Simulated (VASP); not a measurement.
HfTeS: equation of state with PBEsol

The system is HfTeS.

```
Hf Te S
1.0
     3.81538    0.00000    0.00000
    -1.90769    3.30422    0.00000
     0.00000    0.00000    6.60612
Hf Te S
1 1 1
Direct
  0.33333 0.66667 0.02986
  0.00000 0.00000 0.74743
  0.66667 0.33333 0.22271
```

The cell comes from a database or a generator and needn't be the stable form of this composition.

- Program: VASP 6.6.1
- Task: equation of state
- Functional: PBEsol
- Potentials or basis: VASP PAW PBE potentials, release 64 (Hf_pv, Te, S)
- Cutoff: 520 eV
- k mesh: 8 × 8 × 4
- Occupations: fermi-dirac, width 0.05 eV
- Spin: no spin polarisation

The equilibrium volume is 26.97 Å³/atom and the bulk modulus at fixed shape and positions is 78 GPa. The pressure derivative of the bulk modulus is 4.1.

Energy against volume, from the lowest point:
| volume (Å³/atom) | energy (meV/atom) |
| --- | --- |
| 26.095 | 6.74 |
| 26.650 | 0.42 |
| 27.206 | 0.00 |
| 27.761 | 4.89 |
| 28.316 | 14.55 |
| 28.871 | 28.51 |
| 29.426 | 46.34 |

All runs of the series together: 5.2 min on 1 thread of Intel(R) Xeon(R) Platinum 8259CL CPU @ 2.50GHz (Skylake/Cascade Lake), on a shared host.

Caveat: the cell was scaled at fixed shape and fractional positions, which overstates the stiffness of a crystal with free parameters, most of all of layers and chains; the PAW data sets were made with another functional, which shifts forces and pressure a little; this functional lacks dispersion, which binds the layers, so the pressure and a relaxed spacing across them are unreliable. The run has no spin-orbit coupling, so splittings on Hf, Te are missing.
